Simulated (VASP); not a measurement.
# CaZn3 (Pm-3m) in VASP: single point with PBEsol

Aim: the single point of CaZn3 with PBEsol.

Everything below comes from runs of VASP 6.6.1. Logs are shortened: lines on timing, memory, paths and dates and some standing lists are left out, and cuts for length are marked.

**1. The cell of the first run**

The structure is cubic, space group Pm-3m (No. 221). The conventional cell has a = 4.335 Å, b = 4.335 Å, c = 4.335 Å, α = 90.00°, β = 90.00°, γ = 90.00°. Ca (site symmetry m-3m) has 12 Zn at 3.07 Å within 4.0 Å. Within 4.0 Å of Zn (site symmetry 4/mmm) lie 4 Ca at 3.07 Å and 8 Zn at 3.07 Å.

**2. Single point, PBEsol**

File INCAR:

```
SYSTEM = CaZn3
  PREC = Accurate
  ENCUT = 520
  EDIFF = 1E-6
  ISMEAR = 1
  SIGMA = 0.05
  LREAL = .FALSE.
  LASPH = .TRUE.
  NELM = 60
  ALGO = Normal
  ISIF = 2
  LWAVE = .FALSE.
  LCHARG = .FALSE.
  GGA = PS
  NBANDS = 31
```

File KPOINTS:

```
regular mesh
0
G
  5 5 5
  0 0 0
```

File POSCAR:

```
CaZn3
1.0
    4.3348360000      0.0000000000      0.0000000000
    0.0000000000      4.3348360000      0.0000000000
    0.0000000000      0.0000000000      4.3348360000
Ca Zn
1 3
Direct
    0.0000000000      0.0000000000      0.0000000000
    0.5000000000      0.5000000000      0.0000000000
    0.5000000000      0.0000000000      0.5000000000
    0.0000000000      0.5000000000      0.5000000000
```

Potentials or basis: VASP PAW PBE potentials, release 64 (Ca_sv, Zn).

The run is started by

```bash
cat potpaw_PBE.64/Ca_sv/POTCAR potpaw_PBE.64/Zn/POTCAR > POTCAR
mpirun -np 1 vasp_std > vasp.out
```

OUTCAR:

```text
SYSTEM = CaZn3
   PREC = Accurate
   ENCUT = 520
   EDIFF = 1E-6
   ISMEAR = 1
   LREAL = .FALSE.
   LASPH = .TRUE.
   NELM = 60
   ISIF = 2
   GGA = PS

 ion  position               nearest neighbor table
   1  0.000  0.000  0.000-   2 3.07   3 3.07   4 3.07   3 3.07   4 3.07   2 3.07   4 3.07   4 3.07
                             2 3.07   3 3.07   3 3.07   2 3.07
   2  0.500  0.500  0.000-   1 3.07   1 3.07   1 3.07   1 3.07
   3  0.500  0.000  0.500-   1 3.07   1 3.07   1 3.07   1 3.07
   4  0.000  0.500  0.500-   1 3.07   1 3.07   1 3.07   1 3.07

  LATTYP: Found a simple cubic cell.
 ALAT       =     4.3348360000

  Lattice vectors:

 A1 = (   4.3348360000,   0.0000000000,   0.0000000000)
 A2 = (   0.0000000000,   4.3348360000,   0.0000000000)
 A3 = (   0.0000000000,   0.0000000000,   4.3348360000)

Analysis of symmetry for initial positions (statically):
=====================================================================
 Subroutine PRICEL returns:
 Original cell was already a primitive cell.

 Routine SETGRP: Setting up the symmetry group for a
 simple cubic supercell.

 Subroutine GETGRP returns: Found 48 space group operations
 (whereof 48 operations were pure point group operations)
 out of a pool of 48 trial point group operations.

The static configuration has the point symmetry O_h .

Analysis of symmetry for dynamics (positions and initial velocities):
=====================================================================
 Subroutine PRICEL returns:
 Original cell was already a primitive cell.

 Routine SETGRP: Setting up the symmetry group for a
 simple cubic supercell.

 Subroutine GETGRP returns: Found 48 space group operations
 (whereof 48 operations were pure point group operations)
 out of a pool of 48 trial point group operations.

The dynamic configuration has the point symmetry O_h .

 Subroutine INISYM returns: Found 48 space group operations
 (whereof 48 operations are pure point group operations),
 and found     1 'primitive' translations

----------------------------------------------------------------------------------------

                                     Primitive cell

  volume of cell :      81.4550

  direct lattice vectors                    reciprocal lattice vectors
     4.334836000  0.000000000  0.000000000     0.230689235  0.000000000  0.000000000
     0.000000000  4.334836000  0.000000000     0.000000000  0.230689235  0.000000000
     0.000000000  0.000000000  4.334836000     0.000000000  0.000000000  0.230689235
[... 73 lines left out ...]
   EDIFF  = 0.1E-05   stopping-criterion for ELM
   LREAL  =      F    real-space projection
   EDIFFG = 0.1E-04   stopping-criterion for IOM
   NSW    =      0    number of steps for IOM
   IBRION =     -1    ionic relax: 0-MD 1-quasi-New 2-CG
   NFREE  =      0    steps in history (QN), initial steepest desc. (CG)
   ISIF   =      2    stress and relaxation
   ISYM   =      2    0-nonsym 1-usesym 2-fastsym
   POTIM  = 0.5000    time-step for ionic-motion
   TEBEG  =    0.0;   TEEND  =   0.0 temperature during run
   PSTRESS=    0.0 pullay stress
   NELECT =      46.0000    total number of electrons
   NUPDOWN=      -1.0000    fix difference up-down
   EMIN   =  10.00;   EMAX   =-10.00  energy-range for DOS
   EFERMI =   0.00;   METHOD = LEGACY
   ISMEAR =     1;   SIGMA  =   0.05  broadening in eV -4-tet -1-fermi 0-gaus
   EFERMI_NEDOS =   21; number of points for ismear=-14 and -15
   IALGO  =     38    algorithm
   IMIX   =      4    mixing-type and parameters
     AMIX     =   0.40;   BMIX     =  1.00
     AMIX_MAG =   1.60;   BMIX_MAG =  1.00
  volume/ion in A,a.u.               =      20.36       137.42
  Fermi-wavevector in a.u.,A,eV,Ry     =   1.353178  2.557135 24.913483  1.831089
  Thomas-Fermi vector in A             =   2.480455
   LORBIT       =      0    0 simple, 1 ext, 2 COOP (PROOUT), +10 PAW based schemes
   GGA     = PS    functional components
   LHFCALC =     F    Hartree Fock is set to
   AEXX    =    0.0000 exact exchange contribution
   IVDW    =     0    specifies the selected vdW correction
   LEPSILON=     F    determine dielectric tensor
   LRPA    =     F    only Hartree local field effects (RPA)
 non-spin polarized calculation
 Methfessel and Paxton  Order N= 1 SIGMA  =   0.05
  energy-cutoff  :      520.00
  volume of cell :       81.46
 maximum number of plane-waves:      2221
   NGX = 17   NGY = 17   NGZ = 17

 number of electron      46.0000029 magnetization

 Free energy of the ion-electron system (eV)
  ---------------------------------------------------
  ext. energy  EPLUGINS =         0.00000000
  ---------------------------------------------------
  free energy    TOTEN  =        -7.07264980 eV

  energy without entropy =       -7.07136322  energy(sigma->0) =       -7.07222094

 E-fermi :   2.4395     XC(G=0): -10.3264

 val. band max:        2.2617600166   @ k =   0.4000   0.4000   0.4000
 cond. band min:       2.4504133310   @ k =   0.4000   0.2000   0.2000
 fundamental gap:      0.1886533144
 Fermi energy:         2.4395112557

 k-point     1 :       0.0000    0.0000    0.0000
  band No.  band energies     occupation
      1     -38.2403      2.00000
      2     -19.3800      2.00000
      3     -19.3800      2.00000
      4     -19.3800      2.00000
      5      -5.5560      2.00000
      6      -5.0308      2.00000
[... 329 lines left out ...]
     30       8.0226      0.00000
     31       8.0226      0.00000

------------------------ aborting loop because EDIFF is reached ----------------------------------------

  FORCE on cell =-STRESS in cart. coord.  units (eV):
  Direction    XX          YY          ZZ          XY          YZ          ZX
  --------------------------------------------------------------------------------------
  -------------------------------------------------------------------------------------
  Total       -1.4690585     -1.4690585     -1.4690585     -0.0000000     -0.0000000      0.0000000
  in kB      -28.8955970    -28.8955970    -28.8955970     -0.0000000     -0.0000000      0.0000000
  external PRESSURE =     -28.8955970 kB  Pullay stress =       0.0000000 kB

 VOLUME and BASIS-vectors are now :
 -----------------------------------------------------------------------------
  energy-cutoff  :      520.00
  volume of cell :       81.46
      direct lattice vectors                 reciprocal lattice vectors
     4.334836000  0.000000000  0.000000000     0.230689235  0.000000000  0.000000000
     0.000000000  4.334836000  0.000000000     0.000000000  0.230689235  0.000000000
     0.000000000  0.000000000  4.334836000     0.000000000  0.000000000  0.230689235

 POSITION                                       TOTAL-FORCE (eV/Angst)
 -----------------------------------------------------------------------------------
      0.00000      0.00000      0.00000         0.000000      0.000000      0.000000
      2.16742      2.16742      0.00000         0.000000      0.000000      0.000000
      2.16742      0.00000      2.16742         0.000000      0.000000      0.000000
      0.00000      2.16742      2.16742         0.000000      0.000000      0.000000
 -----------------------------------------------------------------------------------
    total drift:                                0.000000     -0.000000     -0.000000

  FREE ENERGIE OF THE ION-ELECTRON SYSTEM (eV)
  ---------------------------------------------------
  free  energy   TOTEN  =        -7.0726497985 eV

  energy  without entropy=       -7.0713632219  energy(sigma->0) =       -7.07222094
```

stdout:

```text
POSCAR found type information on POSCAR CaZn
 POSCAR found :  2 types and       4 ions
 scaLAPACK will be used
 -----------------------------------------------------------------------------
|                                                                             |
|                                                                             |
|     You enforced a specific xc type in the INCAR file but a different       |
|     I HOPE YOU KNOW WHAT YOU ARE DOING!                                     |
|                                                                             |
 -----------------------------------------------------------------------------

 LDA part: xc-table for (Slater+PW92), standard interpolation
 POSCAR, INCAR and KPOINTS ok, starting setup
 FFT: planning ... GRIDC
 FFT: planning ... GRID_SOFT
 FFT: planning ... GRID
 WAVECAR not read
 entering main loop
```

Run time: 13 s. Hardware: 1 thread of Intel Xeon Platinum 8488C (Sapphire Rapids), shared host; peak memory 0.18 GiB.

Results:

| Item | Value |
| --- | --- |
| Free energy | -7.0726 eV |
| Pressure | -2.9 GPa |
| Band gap on the k mesh | zero (band 23 reaches 2.79 eV, above the bottom of band 24 at 1.67 eV) |

Caveat: the PAW data sets were made with another functional, which shifts forces and pressure a little.
